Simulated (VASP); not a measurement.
**Co3Sn2S2: what a Hubbard U does to the moments**

How do the moments of Co3Sn2S2 change with U? The starting structure is a measured crystal structure from the Crystallography Open Database. The reference starts from ferromagnetic moments.

Program: VASP 6.6.1. Level of theory: Kohn-Sham DFT with plane waves and PAW; PBEsol, PBEsol+U (Co d 1 eV), PBEsol+U (Co d 2 eV) and PBEsol+U (Co d 4 eV). Results are calculated unless marked as measured.

## 1. The structure

It takes space group R-3m (No. 166, trigonal). Conventional cell: a = 5.357 Å, b = 5.357 Å, c = 13.127 Å, α = 90.00°, β = 90.00°, γ = 120.00°. Nearest to Sn lie 6 Co at 2.68 Å and 6 S at 3.16 Å. Nearest to Sn lie 6 Co at 2.68 Å and 2 S at 2.85 Å. Co has 2 S at 2.17 Å nearest. Nearest to S lie 3 Co at 2.17 Å and 4 Sn at 2.85 to 3.16 Å. Farther neighbours and most contacts between anions are not listed.

## 2. Run with PBEsol

PBEsol restores the gradient expansion of exchange and is tuned for the cells of solids.

Contents of INCAR:

```
SYSTEM = Co3Sn2S2
PREC = Accurate
ENCUT = 400
EDIFF = 1E-06
NELM = 150
ISMEAR = 1
SIGMA = 0.15
LREAL = .FALSE.
ALGO = Normal
GGA = PS
NBANDS = 45
ISPIN = 2
MAGMOM = 0 0 2 2 2 0 0
LMAXMIX = 4
LORBIT = 11
LWAVE = .FALSE.
LCHARG = .FALSE.
KPAR = 4
```

Contents of POSCAR:

```
Co3Sn2S2
1.0
    2.6786950000      1.5465452793      4.3758000000
   -2.6786950000      1.5465452793      4.3758000000
    0.0000000000     -3.0930905587      4.3758000000
Sn Co S
2 3 2
Direct
    0.0000000000      0.0000000000      0.0000000000
    0.5000000000      0.5000000000      0.5000000000
    0.0000000000      0.5000000000      0.0000000000
    0.5000000000      0.0000000000      0.0000000000
    0.0000000000      0.0000000000      0.5000000000
    0.7170000000      0.7170000000      0.7170000000
    0.2830000000      0.2830000000      0.2830000000
```

Contents of KPOINTS:

```
Automatic mesh
0
Gamma
8 8 8
0 0 0
```

PAW data sets: Sn_d, Co and S (PBE family, release 64).

The run is started by

```sh
> mpirun -np 4 vasp_std
```

Log:

```text
[banner, memory and clock lines left out]
running    4 mpi-ranks, on    1 nodes
 distrk:  each k-point on    1 cores,    4 groups
 distr:  one band on    1 cores,    1 groups

 POSCAR found type information on POSCAR SnCoS
 POSCAR found :  3 types and       7 ions
|                                                                             |
|               ----> ADVICE to this user running VASP <----                  |
|                                                                             |
|     You enforced a specific xc type in the INCAR file but a different       |
|     [... a line on the potential file left out ...]
|     I HOPE YOU KNOW WHAT YOU ARE DOING!                                     |
|                                                                             |

 LDA part: xc-table for (Slater+PW92), standard interpolation
 POSCAR, INCAR and KPOINTS ok, starting setup
 FFT: planning ... GRIDC
 FFT: planning ... GRID_SOFT
 FFT: planning ... GRID
 WAVECAR not read
 entering main loop
       N       E                     dE             d eps       ncg     rms          rms(c)
DAV:   1     0.613499550858E+03    0.61350E+03   -0.24980E+04 11931   0.179E+03
DAV:   2     0.520020331160E+02   -0.56150E+03   -0.53618E+03 11700   0.482E+02
DAV:   3    -0.402380204035E+02   -0.92240E+02   -0.88019E+02 12566   0.184E+02
DAV:   4    -0.461088870555E+02   -0.58709E+01   -0.57710E+01 13646   0.486E+01
DAV:   5    -0.463019370983E+02   -0.19305E+00   -0.19284E+00 15099   0.852E+00    0.241E+01
DAV:   6    -0.537815723269E+02   -0.74796E+01   -0.53758E+01 13394   0.840E+01    0.300E+01
DAV:   7    -0.434091975922E+02    0.10372E+02   -0.26371E+01 13536   0.717E+01    0.761E+00
DAV:   8    -0.435395206684E+02   -0.13032E+00   -0.35724E+00 14179   0.101E+01    0.384E+00
DAV:   9    -0.435037043519E+02    0.35816E-01   -0.36778E-01 13860   0.587E+00    0.166E+00
DAV:  10    -0.435033683769E+02    0.33598E-03   -0.32840E-02 15458   0.125E+00    0.988E-01
DAV:  11    -0.435053846560E+02   -0.20163E-02   -0.10285E-02 16811   0.801E-01    0.478E-01
DAV:  12    -0.435062598072E+02   -0.87515E-03   -0.32471E-03 15995   0.461E-01    0.183E-01
DAV:  13    -0.435063575956E+02   -0.97788E-04   -0.45522E-04 14753   0.128E-01    0.795E-02
DAV:  14    -0.435063607306E+02   -0.31350E-05   -0.38957E-05 15036   0.409E-02    0.361E-02
DAV:  15    -0.435063614644E+02   -0.73377E-06   -0.13619E-05 14051   0.295E-02    0.103E-02
DAV:  16    -0.435063617724E+02   -0.30805E-06   -0.15111E-06  8039   0.849E-03
   1 F= -.43506362E+02 E0= -.43508665E+02  d E =0.690849E-02  mag=     0.9969
```

The job ended after 3.1 min (4 MPI ranks of Intel Xeon Platinum 8488C (Sapphire Rapids), shared host; peak memory 1.9 GiB).

The logs omit lines about the potential files and the build; timing stands in the text.

From OUTCAR (step 2):

```text
ion  position               nearest neighbor table
   1  0.000  0.000  0.000-   3 2.68   4 2.68   3 2.68   4 2.68   5 2.68   5 2.68   6 3.16   7 3.16
                             6 3.16   7 3.16   6 3.16   7 3.16
   2  0.500  0.500  0.500-   5 2.68   5 2.68   4 2.68   3 2.68   3 2.68   4 2.68   6 2.85   7 2.85

  LATTYP: Found a trigonal (rhomboedric) cell.
 ALAT       =     5.3586224763
 COS(alpha) =     0.5002299723

 Subroutine GETGRP returns: Found 12 space group operations
 (whereof 12 operations were pure point group operations)

The static configuration has the point symmetry D_3d.

 Found     65 irreducible k-points:

   k-points           NKPTS =     65   k-points in BZ     NKDIM =     65   number of bands    NBANDS=     45

   dimension x,y,z NGX =    36 NGY =   36 NGZ =   36
   dimension x,y,z NGXF=    72 NGYF=   72 NGZF=   72

   ENCUT  =  400.0 eV  29.40 Ry    5.42 a.u.   8.74  8.74  8.74*2*pi/ulx,y,z

   NELECT =      67.0000    total number of electrons

 k-points in reciprocal lattice and weights: Automatic mesh
   0.00000000  0.00000000  0.00000000       0.002
   0.12500000  0.00000000  0.00000000       0.012
   0.25000000  0.00000000  0.00000000       0.012
   0.37500000  0.00000000  0.00000000       0.012
   0.50000000  0.00000000  0.00000000       0.006
   0.12500000  0.12500000  0.00000000       0.012
   0.25000000  0.12500000  0.00000000       0.023
   0.37500000  0.12500000  0.00000000       0.023
   0.50000000  0.12500000  0.00000000       0.023
[...]
-0.37500000  0.50000000  0.37500000       0.012
   0.50000000  0.50000000  0.50000000       0.002

 average (electrostatic) potential at core
       1 -97.3326       2 -97.2233       3 -78.5930       4 -78.5930       5 -78.5930
       6 -83.0260       7 -83.0260

 E-fermi :   9.6067

 spin component 1
 k-point     1 :       0.0000    0.0000    0.0000
  band No.  band energies     occupation
    ...
     32       8.6768      1.00000
     33       8.6768      1.00000
     34       9.2896      1.00543
     35       9.5802      0.64696
     36       9.5802      0.64696
     37       9.7110      0.04171
     38      10.2206     -0.00000
     39      12.9740      0.00000
     40      12.9740      0.00000
     41      13.4211      0.00000
    ...

 k-point     2 :       0.1250    0.0000    0.0000
  band No.  band energies     occupation
    ...
     31       8.6127      1.00000
     32       8.7086      1.00000
     33       8.7193      1.00000
     34       9.3410      1.01557
     35       9.5897      0.59513
     36       9.6417      0.30806
     37      10.0593     -0.00008
     38      10.3298     -0.00000
     39      12.6256      0.00000
     40      12.7553      0.00000
    ...

 k-point     3 :       0.2500    0.0000    0.0000
  band No.  band energies     occupation
    ...
     31       8.5846      1.00000
     32       8.7032      1.00000
     33       8.8052      1.00000
     34       9.5256      0.89149
     35       9.5324      0.86735
     36       9.8677     -0.01684
     37      10.4620     -0.00000
     38      11.0807     -0.00000
     39      12.1816     -0.00000
     40      12.4511     -0.00000
    ...

 k-point     4 :       0.3750    0.0000    0.0000
  band No.  band energies     occupation
    ...
     30       8.5356      1.00000
     31       8.6106      1.00000
     32       8.6272      1.00000
     33       8.9945      1.00000
     34       9.4794      1.00150
     35       9.7098      0.04460
     36      10.2774     -0.00000
     37      10.3893     -0.00000
     38      11.9581     -0.00000
     39      11.9719     -0.00000
    ...

 k-point     5 :       0.5000    0.0000    0.0000
  band No.  band energies     occupation
    ...
     30       8.4819      1.00000
     31       8.5856      1.00000
     32       8.6712      1.00000
     33       9.1545      1.00009
     34       9.6004      0.53545
     35       9.7659     -0.03040
     36      10.0132     -0.00043
     37      10.9352     -0.00000
     38      11.4578     -0.00000
     39      11.9253     -0.00000
    ...

 k-point     6 :       0.1250    0.1250    0.0000
  band No.  band energies     occupation
    ...
     30       8.2737      1.00000
     31       8.6124      1.00000
     32       8.6950      1.00000
     33       8.7222      1.00000
     34       9.3134      1.00922
     35       9.6955      0.08354
     36       9.7766     -0.03400
     37      10.0104     -0.00047
     38      10.4493     -0.00000
     39      12.3811     -0.00000
    ...

  Total       -3.6144708     -3.6144708     -4.1671918      0.0000000      0.0000000      0.0000000
  in kB      -53.2427745    -53.2427745    -61.3846024      0.0000000      0.0000000      0.0000000
  external PRESSURE =     -55.9567171 kB  Pullay stress =       0.0000000 kB

  energy-cutoff  :      400.00
  volume of cell :      108.77
      direct lattice vectors                 reciprocal lattice vectors
     2.678695000  1.546545279  4.375800000     0.186658056  0.107767079  0.076176547
    -2.678695000  1.546545279  4.375800000    -0.186658056  0.107767079  0.076176547
     0.000000000 -3.093090559  4.375800000     0.000000000 -0.215534157  0.076176547

 POSITION                                       TOTAL-FORCE (eV/Angst)
 -----------------------------------------------------------------------------------
      0.00000      0.00000      0.00000         0.000000     -0.000000      0.000000
      0.00000     -0.00000      6.56370         0.000000     -0.000000     -0.000000
     -1.33935      0.77327      2.18790         0.000000     -0.000000     -0.000000
      1.33935      0.77327      2.18790        -0.000000     -0.000000      0.000000
      0.00000     -1.54655      2.18790        -0.000000     -0.000000      0.000000
      0.00000     -0.00000      9.41235         0.000000     -0.000000      0.769528
      0.00000     -0.00000      3.71505         0.000000      0.000000     -0.769528
 -----------------------------------------------------------------------------------
    total drift:                               -0.000000      0.000000      0.000000

  FREE ENERGIE OF THE ION-ELECTRON SYSTEM (eV)
  ---------------------------------------------------
  free  energy   TOTEN  =       -43.5063617724 eV

  energy  without entropy=      -43.5132702613  energy(sigma->0) =      -43.50866460

 total charge
# of ion       s       p       d       tot
------------------------------------------
    1        1.166   1.029  10.039  12.233
    2        1.172   1.049  10.046  12.266
    3        0.403   0.530   7.488   8.421
    4        0.403   0.530   7.488   8.421
    5        0.403   0.530   7.488   8.421
    6        1.337   2.318   0.000   3.655
    7        1.337   2.318   0.000   3.655
--------------------------------------------------
tot          6.221   8.304  42.549  57.075

 magnetization (x)
# of ion       s       p       d       tot
------------------------------------------
    1        0.007  -0.020  -0.004  -0.017
    2        0.018  -0.024  -0.003  -0.009
    3       -0.000  -0.005   0.346   0.341
    4       -0.000  -0.005   0.346   0.341
    5       -0.000  -0.005   0.346   0.341
    6       -0.001   0.011   0.000   0.011
    7       -0.001   0.011   0.000   0.011
--------------------------------------------------
tot          0.022  -0.038   1.032   1.017

[... 6 further parts left out ...]
```

The PAW data sets were made with PBE, which is usual practice but a small mismatch for other functionals. At this level the cell is under a tension of 5.6 GPa, so at these settings it is away from equilibrium.

PBEsol: the moments inside the Co spheres have a mean size of 0.34 μB, and the cell carries 1.00 μB, with no gap.

## 3. Run with PBEsol+U (Co d 1 eV)

The U is chosen by hand, not computed for this crystal, and pushes the named shell towards whole occupations. Against step 2 the input has LDAU = .TRUE., LDAUTYPE = 2, LDAUL = -1 2 -1, LDAUU = 0 1 0, LDAUJ = 0 0 0, LDAUPRINT = 1 and LASPH = .TRUE..

Edit INCAR of step 2 so:

```diff
@@ -13,2 +13,9 @@
 MAGMOM = 0 0 2 2 2 0 0
+LDAU = .TRUE.
+LDAUTYPE = 2
+LDAUL = -1 2 -1
+LDAUU = 0 1 0
+LDAUJ = 0 0 0
+LDAUPRINT = 1
+LASPH = .TRUE.
 LMAXMIX = 4
```

POSCAR is that of step 2.

KPOINTS is that of step 2.

The run is started by

```sh
> mpirun -np 4 vasp_std
```

Log:

```text
[banner, memory and clock lines left out]
running    4 mpi-ranks, on    1 nodes
[...]
[... a notice as in an earlier step ...]

 LDA part: xc-table for (Slater+PW92), standard interpolation
 POSCAR, INCAR and KPOINTS ok, starting setup
[...]
entering main loop
       N       E                     dE             d eps       ncg     rms          rms(c)
DAV:   1     0.614750106351E+03    0.61475E+03   -0.25035E+04 11936   0.179E+03
DAV:   2     0.547506701260E+02   -0.56000E+03   -0.53482E+03 11700   0.481E+02
DAV:   3    -0.372548498414E+02   -0.92006E+02   -0.87752E+02 12519   0.184E+02
DAV:   4    -0.430840262768E+02   -0.58292E+01   -0.57374E+01 13625   0.484E+01
[...]
DAV:  14    -0.409063260539E+02   -0.90290E-05   -0.16871E-05 15754   0.322E-02    0.373E-02
DAV:  15    -0.409063295839E+02   -0.35300E-05   -0.10384E-05 14745   0.230E-02    0.794E-03
DAV:  16    -0.409063299688E+02   -0.38489E-06   -0.29825E-06 10851   0.122E-02
   1 F= -.40906330E+02 E0= -.40907501E+02  d E =0.351415E-02  mag=     1.0085
```

Wall time 3.3 min (4 MPI ranks); peak memory 1.9 GiB.

Parts of OUTCAR (step 3):

```text
  Total       -4.0011868     -4.0011868     -4.6876378      0.0000000      0.0000000      0.0000000
  in kB      -58.9392756    -58.9392756    -69.0510058      0.0000000      0.0000000      0.0000000
  external PRESSURE =     -62.3098523 kB  Pullay stress =       0.0000000 kB

 POSITION                                       TOTAL-FORCE (eV/Angst)
 -----------------------------------------------------------------------------------
      0.00000      0.00000      0.00000         0.000000      0.000000     -0.000000
      0.00000     -0.00000      6.56370         0.000000      0.000000     -0.000000
     -1.33935      0.77327      2.18790         0.000000     -0.000000     -0.000000
      1.33935      0.77327      2.18790        -0.000000      0.000000     -0.000000
      0.00000     -1.54655      2.18790        -0.000000      0.000000     -0.000000
      0.00000     -0.00000      9.41235         0.000000     -0.000000      0.847188
      0.00000     -0.00000      3.71505         0.000000      0.000000     -0.847188
 -----------------------------------------------------------------------------------
    total drift:                               -0.000000      0.000000      0.000000

  FREE ENERGIE OF THE ION-ELECTRON SYSTEM (eV)
  ---------------------------------------------------
  free  energy   TOTEN  =       -40.9063299688 eV

  energy  without entropy=      -40.9098441224  energy(sigma->0) =      -40.90750135

 magnetization (x)
# of ion       s       p       d       tot
------------------------------------------
    1        0.004  -0.031  -0.006  -0.033
    2        0.014  -0.035  -0.005  -0.026
    3       -0.001  -0.009   0.389   0.378
    4       -0.001  -0.009   0.389   0.378
    5       -0.001  -0.009   0.389   0.378
    6       -0.001   0.002   0.000   0.001
    7       -0.001   0.002   0.000   0.001
--------------------------------------------------
tot          0.012  -0.090   1.155   1.076

[... 2 parts as in an earlier step ...]

[... 1 further part left out ...]
[key lines of the parts left out:]
E-fermi :   9.5024
```

PBEsol+U (Co d 1 eV): the moments inside the Co spheres have a mean size of 0.38 μB, and the cell carries 1.01 μB, with no gap.

## 4. Run with PBEsol+U (Co d 2 eV)

Against step 2 the input has LDAU = .TRUE., LDAUTYPE = 2, LDAUL = -1 2 -1, LDAUU = 0 2 0, LDAUJ = 0 0 0, LDAUPRINT = 1 and LASPH = .TRUE..

Edit INCAR of step 3 so:

```diff
@@ -16,3 +16,3 @@
 LDAUL = -1 2 -1
-LDAUU = 0 1 0
+LDAUU = 0 2 0
 LDAUJ = 0 0 0
```

POSCAR is that of step 3.

KPOINTS is that of step 3.

The run is started by

```sh
> mpirun -np 4 vasp_std
```

Log:

```text
[... set-up lines as in an earlier step ...]
 entering main loop
       N       E                     dE             d eps       ncg     rms          rms(c)
DAV:   1     0.616021113698E+03    0.61602E+03   -0.25088E+04 11936   0.179E+03
DAV:   2     0.575055864537E+02   -0.55852E+03   -0.53348E+03 11700   0.480E+02
DAV:   3    -0.344032293913E+02   -0.91909E+02   -0.87661E+02 12475   0.184E+02
DAV:   4    -0.401779281992E+02   -0.57747E+01   -0.56834E+01 13583   0.482E+01
[...]
DAV:  15    -0.383490356380E+02   -0.49090E-04   -0.77052E-05 14205   0.593E-02    0.202E-02
DAV:  16    -0.383490375439E+02   -0.19060E-05   -0.13723E-05 11749   0.299E-02    0.925E-03
DAV:  17    -0.383490379331E+02   -0.38919E-06   -0.12577E-06  7295   0.869E-03
   1 F= -.38349038E+02 E0= -.38349576E+02  d E =0.161542E-02  mag=     0.9930
```

It took 3.5 min on 4 MPI ranks; peak memory 1.9 GiB.

(Continued in part 2 of 2.)

[Lines on the potential files, build, host, timing and source positions are cut from VASP's logs without a mark.]

[Logs are printed without paths, hosts, clocks, repeated set-up lines and the standing remarks that a program may print on its own settings, such as how far it seeks lower states.]

[Hosts, paths, dates, database ids (printed as entryN), source tags and the programs' standing remarks are cut or masked in the printed files.]
